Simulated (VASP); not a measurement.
Runs of VASP 6.6.1 on Na3Ga. The typed cell holds 8 atoms: a = 5.410 Å, b = 5.410 Å, c = 9.371 Å, α = 73.22°, β = 73.22°, γ = 60.00°. The cell comes from a database or a generator and needn't be the stable form of this composition.

| task | level | potentials or basis | cell | smearing | gap on the mesh (eV) | pressure (GPa) | largest force (eV/Å) |
| --- | --- | --- | --- | --- | --- | --- | --- |
| relaxation of the atoms | LDA | VASP PAW LDA potentials, release 64 (Na_pv, Ga_d) | atoms relaxed from: all atoms moved at random, sigma 0.02 Å a component | methfessel-paxton 0.2 eV | none | -1.7 | - |
| single point | PBE | VASP PAW PBE potentials, release 64 (Na_pv, Ga_d) | all atoms moved at random, sigma 0.02 Å a component | fermi-dirac 0.05 eV | none | 0.0 | 0.07 |
| band structure | optB88-vdW | VASP PAW PBE potentials, release 64 (Na_pv, Ga_d) | all atoms moved at random, sigma 0.02 Å a component | fermi-dirac 0.1 eV | - | (a) | 0.07 |
| core levels | LDA | VASP PAW LDA potentials, release 64 (Na_pv, Ga_d) | all atoms moved at random, sigma 0.02 Å a component; atoms moved at random, drawn with an rms of 0.15 Å | methfessel-paxton 0.1 eV | none | -1.4 | 0.43 |

Alike in all rows: no spin polarisation; k mesh 6 × 6 × 3; cutoff (eV) 520.

Task: Estimate the missing entries.

Result: (a) -0.5.

Caveats: the PAW data sets were made with another functional, which shifts forces and pressure a little (some runs).

A k mesh can miss the band edges, and the runs leave out spin-orbit coupling on Ga.

A gap of «none» marks a metal or a gap under the smearing width.

Timing: 4 timed runs behind this (inputs of 8 atoms) needed 4 to 18 min of wall time each, on one MPI rank of Intel Xeon Platinum 8488C (Sapphire Rapids). For example: PBE single point, 5.1 min; optB88-vdW band structure, 11 min; LDA relaxation, 18 min. Launch command: `mpirun -np 1 vasp_std > vasp.out`. This isn't a like-for-like benchmark. The hosts were shared with other jobs.
